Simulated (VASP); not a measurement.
# Mg6Cd (Amm2) in VASP: single point with r2SCAN

Aim: the single point of Mg6Cd with r2SCAN.

Program: VASP 6.6.1. These are calculated values, not measurements. Logs are shortened: lines on timing, memory, paths and dates and some standing lists are left out, and cuts for length are marked.

## (1) The cell of the first run

The structure is orthorhombic, space group Amm2 (No. 38). The conventional cell has a = 4.700 Å, b = 7.530 Å, c = 9.413 Å, α = 90.00°, β = 90.00°, γ = 90.00°. Within 4.0 Å of Mg (site symmetry m) lie 2 Cd at 2.96 Å and 10 Mg at 3.01 to 3.99 Å. Mg (site symmetry mm2) has 10 Mg at 3.01 to 3.24 Å and 2 Cd at 3.13 Å within 4.0 Å. Within 4.0 Å of Mg (site symmetry m) lie 9 Mg at 3.03 to 3.41 Å and 2 Cd at 3.04 to 3.06 Å. Within 4.2 Å of Mg (site symmetry mm2) lie 10 Mg at 3.03 to 3.14 Å and 3 Cd at 3.80 to 4.16 Å. Cd (site symmetry mm2) has 12 Mg at 2.96 to 3.80 Å within 3.9 Å.

## (2) Single point, r2SCAN (atoms taken out, then relaxed in part)

File POSCAR:

```
Mg6Cd
1.0
    4.6995084228      0.0000000000      0.0000000000
    0.0000000000      3.7648082912      4.7067432564
    0.0000000000     -3.7648082912      4.7067432564
Mg Cd
6 1
Direct
    0.0000000000      0.4022356797      0.8722587728
    0.0000000000      0.8722587728      0.4022356797
    0.0000000000      0.3787255890      0.3787255890
    0.5000000000      0.0835763811      0.6750627855
    0.5000000000      0.6750627855      0.0835763811
    0.5000000000      0.1571249635      0.1571249635
    0.5000000000      0.5987877087      0.5987877087
```

File INCAR.step1:

```
ALGO     = Normal         # electronic algorithm
EDIFF    = 1E-4           # SCF threshold, eV
ENCUT    = 520            # plane-wave cutoff, eV
GGA      = PE             # functional
ISMEAR   = 0              # smearing method
LASPH    = True           # aspherical terms in the spheres
LCHARG   = False          # write CHGCAR
LREAL    = False          # projectors in reciprocal space
LWAVE    = True           # write WAVECAR
NBANDS   = 21             # bands
NELM     = 100            # most SCF steps
PREC     = Accurate       # precision mode
SIGMA    = 0.1            # smearing width, eV
```

File INCAR.step2:

```
ALGO     = Normal         # electronic algorithm
EDIFF    = 1E-6           # SCF threshold, eV
ENCUT    = 520            # plane-wave cutoff, eV
ISIF     = 2              # what is computed and relaxed
ISMEAR   = 0              # smearing method
ISTART   = 1            
LASPH    = True           # aspherical terms in the spheres
LCHARG   = False          # write CHGCAR
LMIXTAU  = True         
LREAL    = False          # projectors in reciprocal space
LWAVE    = False          # write WAVECAR
METAGGA  = R2SCAN         # meta-GGA
NBANDS   = 21             # bands
NELM     = 100            # most SCF steps
PREC     = Accurate       # precision mode
SIGMA    = 0.1            # smearing width, eV
```

File KPOINTS:

```
k-points
0
Gamma
  8 6 6
```

Potentials or basis: VASP PAW PBE potentials, release 64 (Mg, Cd).

On the command line:

```sh
> cat potpaw_PBE.64/Mg/POTCAR potpaw_PBE.64/Cd/POTCAR > POTCAR
> cp INCAR.step1 INCAR
> mpirun -np 1 vasp_std > vasp.out
> cp INCAR.step2 INCAR
> mpirun -np 1 vasp_std > vasp.out
```

OUTCAR:

```text
EDIFF = 1E-6
   ENCUT = 520
   ISIF = 2
   ISMEAR = 0
   ISTART = 1
   LASPH = True
   LREAL = False
   METAGGA = R2SCAN
   NELM = 100
   PREC = Accurate

 ion  position               nearest neighbor table
   1  0.000  0.402  0.872-   7 2.96   7 2.96   3 3.01   3 3.02   6 3.09   6 3.09   5 3.28   5 3.28
                             4 3.41   4 3.41   2 3.54
   2  0.000  0.872  0.402-   7 2.96   7 2.96   3 3.01   3 3.02   6 3.09   6 3.09   4 3.28   4 3.28
                             5 3.41   5 3.41   1 3.54
   3  0.000  0.379  0.379-   1 3.01   2 3.01   1 3.02   2 3.02   7 3.13   7 3.13   6 3.14   6 3.14
                             4 3.24   5 3.24   4 3.24   5 3.24
   4  0.500  0.084  0.675-   6 3.03   7 3.04   6 3.06   7 3.06   5 3.08   3 3.24   3 3.24   2 3.28
                             2 3.28   1 3.41   1 3.41
   5  0.500  0.675  0.084-   6 3.03   7 3.04   6 3.06   7 3.06   4 3.08   3 3.24   3 3.24   1 3.28
                             1 3.28   2 3.41   2 3.41
   6  0.500  0.157  0.157-   4 3.03   5 3.03   5 3.06   4 3.06   1 3.09   2 3.09   1 3.09   2 3.09
                             3 3.14   3 3.14
   7  0.500  0.599  0.599-   1 2.96   2 2.96   1 2.96   2 2.96   5 3.04   4 3.04   4 3.06   5 3.06
                             3 3.13   3 3.13

  LATTYP: Found a base centered orthorhombic cell.
 ALAT       =     7.5296165824
 B/A-ratio  =     1.2501946692
 C/A-ratio  =     0.6241364844

  Lattice vectors:

 A1 = (   0.0000000000,   3.7648082912,  -4.7067432564)
 A2 = (   0.0000000000,   3.7648082912,   4.7067432564)
 A3 = (   4.6995084228,   0.0000000000,   0.0000000000)

Analysis of symmetry for initial positions (statically):
=====================================================================
 Subroutine PRICEL returns:
 Original cell was already a primitive cell.

 Routine SETGRP: Setting up the symmetry group for a
 base centered orthorhombic supercell.

 Subroutine GETGRP returns: Found  4 space group operations
 (whereof  4 operations were pure point group operations)
 out of a pool of  8 trial point group operations.

The static configuration has the point symmetry C_2v.

Analysis of symmetry for dynamics (positions and initial velocities):
=====================================================================
 Subroutine PRICEL returns:
 Original cell was already a primitive cell.

 Routine SETGRP: Setting up the symmetry group for a
 base centered orthorhombic supercell.

 Subroutine GETGRP returns: Found  4 space group operations
 (whereof  4 operations were pure point group operations)
 out of a pool of  8 trial point group operations.

The dynamic configuration has the point symmetry C_2v.

 Subroutine INISYM returns: Found  4 space group operations
 (whereof  4 operations are pure point group operations),
 and found     1 'primitive' translations

----------------------------------------------------------------------------------------

                                     Primitive cell

  volume of cell :     166.5504

  direct lattice vectors                    reciprocal lattice vectors
     4.699508423  0.000000000  0.000000000     0.212788213  0.000000000  0.000000000
     0.000000000  3.764808291  4.706743256     0.000000000  0.132808887  0.106230566
     0.000000000 -3.764808291  4.706743256     0.000000000 -0.132808887  0.106230566

  length of vectors
     4.699508423  6.027206115  6.027206115     0.212788213  0.170068027  0.170068027

  position of ions in fractional coordinates (direct lattice)
     0.000000000  0.402235680  0.872258773
     0.000000000  0.872258773  0.402235680
     0.000000000  0.378725589  0.378725589
     0.500000000  0.083576381  0.675062786
     0.500000000  0.675062786  0.083576381
     0.500000000  0.157124964  0.157124964
     0.500000000  0.598787709  0.598787709

  ion indices of the primitive-cell ions
   primitive index   ion index
                 1           1
                 2           2
                 3           3
                 4           4
                 5           5
                 6           6
                 7           7

----------------------------------------------------------------------------------------

 KPOINTS: k-points

Automatic generation of k-mesh.
 Grid dimensions read from file:
 generate k-points for:    8    6    6

 Generating k-lattice:

  Cartesian coordinates                     Fractional coordinates (reciprocal lattice)
     0.026598527  0.000000000  0.000000000     0.125000000  0.000000000  0.000000000
     0.000000000  0.022134815  0.017705094     0.000000000  0.166666667 -0.000000000
     0.000000000 -0.022134815  0.017705094     0.000000000 -0.000000000  0.166666667

  Length of vectors
     0.026598527  0.028344671  0.028344671

  Shift w.r.t. Gamma in fractional coordinates (k-lattice)
     0.000000000  0.000000000  0.000000000

 Subroutine IBZKPT returns following result:
 ===========================================

 Found     65 irreducible k-points:

 Following reciprocal coordinates:
            Coordinates               Weight
  0.000000  0.000000  0.000000      1.000000
  0.125000  0.000000  0.000000      2.000000
  0.250000  0.000000  0.000000      2.000000
  0.375000  0.000000  0.000000      2.000000
  0.500000  0.000000  0.000000      1.000000
  0.000000  0.166667  0.000000      4.000000
[... 16 lines left out ...]
  0.250000  0.166667  0.166667      4.000000
  0.375000  0.166667  0.166667      4.000000
 [... further k-points ...]
   k-points           NKPTS =     65   k-points in BZ     NKDIM =     65   number of bands    NBANDS=     21
   number of dos      NEDOS =    301   number of ions     NIONS =      7
   total plane-waves  NPLWV =  82944
   dimension x,y,z NGX =    36 NGY =   48 NGZ =   48
   dimension x,y,z NGXF=    72 NGYF=   96 NGZF=   96
   ions per type =               6   1
   NGX,Y,Z   is equivalent  to a cutoff of  12.74, 13.24, 13.24 a.u.
   NGXF,Y,Z  is equivalent  to a cutoff of  25.47, 26.48, 26.48 a.u.
 SYSTEM =  unknown system
   PREC   = accura    normal or accurate (medium, high low for compatibility)
   ISTART =      1    job   : 0-new  1-cont  2-samecut
   ICHARG =      0    charge: 1-file 2-atom 10-const
   ISPIN  =      1    spin polarized calculation?
   LNONCOLLINEAR =      F non collinear calculations
   LSORBIT =      F    spin-orbit coupling
   LASPH  =      T    aspherical Exc in radial PAW
   ENCUT  =  520.0 eV  38.22 Ry    6.18 a.u.   8.74 11.21 11.21*2*pi/ulx,y,z
   NELM   =    100;   NELMIN=  2; NELMDL=  0     # of ELM steps
   EDIFF  = 0.1E-05   stopping-criterion for ELM
   LREAL  =      F    real-space projection
[... 7 lines left out ...]
   TEBEG  =    0.0;   TEEND  =   0.0 temperature during run
   PSTRESS=    0.0 pullay stress
   NELECT =      24.0000    total number of electrons
   NUPDOWN=      -1.0000    fix difference up-down
   EMIN   =  10.00;   EMAX   =-10.00  energy-range for DOS
   EFERMI =   0.00;   METHOD = LEGACY
   ISMEAR =     0;   SIGMA  =   0.10  broadening in eV -4-tet -1-fermi 0-gaus
   EFERMI_NEDOS =   21; number of points for ismear=-14 and -15
   IALGO  =     38    algorithm
   IMIX   =      4    mixing-type and parameters
     AMIX     =   0.40;   BMIX     =  1.00
     AMIX_MAG =   1.60;   BMIX_MAG =  1.00
  volume/ion in A,a.u.               =      23.79       160.56
  Fermi-wavevector in a.u.,A,eV,Ry     =   0.858282  1.621918 10.022703  0.736648
  Thomas-Fermi vector in A             =   1.975463
   LORBIT       =      0    0 simple, 1 ext, 2 COOP (PROOUT), +10 PAW based schemes
   METAGGA = R2SCAN    functional components
   LHFCALC =     F    Hartree Fock is set to
   AEXX    =    0.0000 exact exchange contribution
   IVDW    =     0    specifies the selected vdW correction
   LEPSILON=     F    determine dielectric tensor
   LRPA    =     F    only Hartree local field effects (RPA)
 non-spin polarized calculation
 Gauss-broadening in eV      SIGMA  =   0.10
  energy-cutoff  :      520.00
  volume of cell :      166.55
 maximum number of plane-waves:      4510
 NGX is ok and might be reduce to    36
   NGX = 17   NGY = 23   NGZ = 23

 number of electron      24.0000001 magnetization

 Free energy of the ion-electron system (eV)
  ---------------------------------------------------
  ext. energy  EPLUGINS =         0.00000000
  ---------------------------------------------------
  free energy    TOTEN  =       -44.60028479 eV

  energy without entropy =      -44.58709279  energy(sigma->0) =      -44.59368879

 E-fermi :   2.4065     XC(G=0):  -9.1840

 val. band max:        2.3818599888   @ k =   0.0000   0.5000   0.1667
 cond. band min:       2.4190431827   @ k =   0.5000   0.5000   0.1667
 fundamental gap:      0.0371831939
 Fermi energy:         2.4065169060

 k-point     1 :       0.0000    0.0000    0.0000
  band No.  band energies     occupation
      1      -6.9764      2.00000
      2      -6.9351      2.00000
      3      -6.9325      2.00000
      4      -6.8592      2.00000
      5      -6.8571      2.00000
      6      -5.2384      2.00000
[... 13 lines left out ...]
     20       6.9597      0.00000
     21       7.2203      0.00000

 k-point     2 :       0.1250    0.0000    0.0000
  band No.  band energies     occupation
      1      -6.9625      2.00000
      2      -6.9383      2.00000
      3      -6.9338      2.00000
      4      -6.8625      2.00000
      5      -6.8580      2.00000
      6      -5.1275      2.00000
[... 13 lines left out ...]
     20       6.4869      0.00000
     21       7.2555      0.00000

 k-point     3 :       0.2500    0.0000    0.0000
  band No.  band energies     occupation
      1      -6.9522      2.00000
      2      -6.9308      2.00000
      3      -6.9303      2.00000
      4      -6.8749      2.00000
      5      -6.8552      2.00000
      6      -4.7952      2.00000
[... 13 lines left out ...]
     20       6.0989      0.00000
     21       6.3646      0.00000
[... 457 lines left out ...]
 k-point    23 :       0.2500    0.1667    0.1667
  band No.  band energies     occupation
      1      -6.9533      2.00000
      2      -6.9278      2.00000
      3      -6.9246      2.00000
      4      -6.8768      2.00000
      5      -6.8584      2.00000
      6      -4.6053      2.00000
[... 13 lines left out ...]
     20       6.4209      0.00000
     21       7.2355      0.00000

 k-point    24 :       0.3750    0.1667    0.1667
  band No.  band energies     occupation
      1      -6.9673      2.00000
      2      -6.9220      2.00000
      3      -6.8977      2.00000
      4      -6.8893      2.00000
      5      -6.8537      2.00000
      6      -4.0712      2.00000
[... 13 lines left out ...]
     20       7.1166      0.00000
     21       8.5373      0.00000

 [... further k-points ...]
[... 5 lines left out ...]
  --------------------------------------------------------------------------------------
  -------------------------------------------------------------------------------------
  Total       -0.1923598     -0.2024250     -0.2365996      0.0000000      0.0000000      0.0000000
  in kB       -1.8504570     -1.9472822     -2.2760342      0.0000000      0.0000000      0.0000000
  external PRESSURE =      -2.0245911 kB  Pullay stress =       0.0000000 kB

 VOLUME and BASIS-vectors are now :
 -----------------------------------------------------------------------------
  energy-cutoff  :      520.00
  volume of cell :      166.55
      direct lattice vectors                 reciprocal lattice vectors
     4.699508423  0.000000000  0.000000000     0.212788213  0.000000000  0.000000000
     0.000000000  3.764808291  4.706743256     0.000000000  0.132808887  0.106230566
     0.000000000 -3.764808291  4.706743256     0.000000000 -0.132808887  0.106230566

 POSITION                                       TOTAL-FORCE (eV/Angst)
 -----------------------------------------------------------------------------------
      0.00000     -1.76955      5.99872         0.000000     -0.000033     -0.002574
      0.00000      1.76955      5.99872         0.000000      0.000033     -0.002574
      0.00000      0.00000      3.56513         0.000000      0.000000     -0.008035
      2.34975     -2.22683      3.57072         0.000000      0.001992      0.001164
      2.34975      2.22683      3.57072         0.000000     -0.001992      0.001164
      2.34975      0.00000      1.47909         0.000000      0.000000      0.006611
      2.34975      0.00000      5.63668         0.000000      0.000000      0.004244
 -----------------------------------------------------------------------------------
    total drift:                                0.000000      0.000000      0.000397

  FREE ENERGIE OF THE ION-ELECTRON SYSTEM (eV)
  ---------------------------------------------------
  free  energy   TOTEN  =       -44.6002847879 eV

  energy  without entropy=      -44.5870927891  energy(sigma->0) =      -44.59368879
```

Run time: 3.9 min. Hardware: 1 thread of Intel Xeon 6975P-C (Granite Rapids), shared host; peak memory 0.45 GiB.

Results:

```yaml
Free_energy: -44.6003 eV
Pressure: -0.2 GPa
Largest_force: 0.008 eV/Å
Band_gap_on_the_k_mesh: zero (bands 12 and 13 overlap by 2.87 eV)
```

Forces on the atoms (eV/Å):
```
Mg   0.000  0.000 -0.003
Mg   0.000  0.000 -0.003
Mg   0.000  0.000 -0.008
Mg   0.000  0.002  0.001
Mg   0.000 -0.002  0.001
Mg   0.000  0.000  0.007
Cd   0.000  0.000  0.004
```

Levels at points of the mesh, in eV from the Fermi level:
| k point | band 9 | band 10 | band 11 | band 12 | band 13 | band 14 | band 15 | band 16 |
| --- | --- | --- | --- | --- | --- | --- | --- | --- |
| (0.00, 0.00, 0.00) | -2.49 | -2.39 | -0.89 | -0.70 | 0.56 | 0.62 | 3.04 | 3.26 |
| (0.50, 0.00, 0.00) | -1.62 | -1.62 | -1.48 | -0.95 | -0.47 | -0.29 | 0.57 | 0.78 |
| (0.00, 0.50, 0.00) | -2.64 | -0.85 | -0.40 | -0.11 | 0.69 | 1.25 | 1.56 | 2.94 |
| (0.50, 0.50, 0.00) | -3.67 | -1.47 | -1.03 | -0.92 | -0.09 | 0.46 | 1.16 | 1.53 |
| (0.00, 0.50, 0.50) | -4.10 | 0.42 | 1.01 | 1.33 | 1.82 | 1.96 | 2.10 | 2.29 |
| (0.50, 0.50, 0.50) | -3.55 | -3.19 | -2.87 | -2.31 | -1.53 | 3.21 | 3.44 | 3.58 |

Caveat: the cell differs from its parent crystal (atoms taken out, then relaxed in part); the PAW data sets were made with another functional, which shifts forces and pressure a little.

The gap in the log of VASP goes by the Fermi energy; the results here count the filled bands.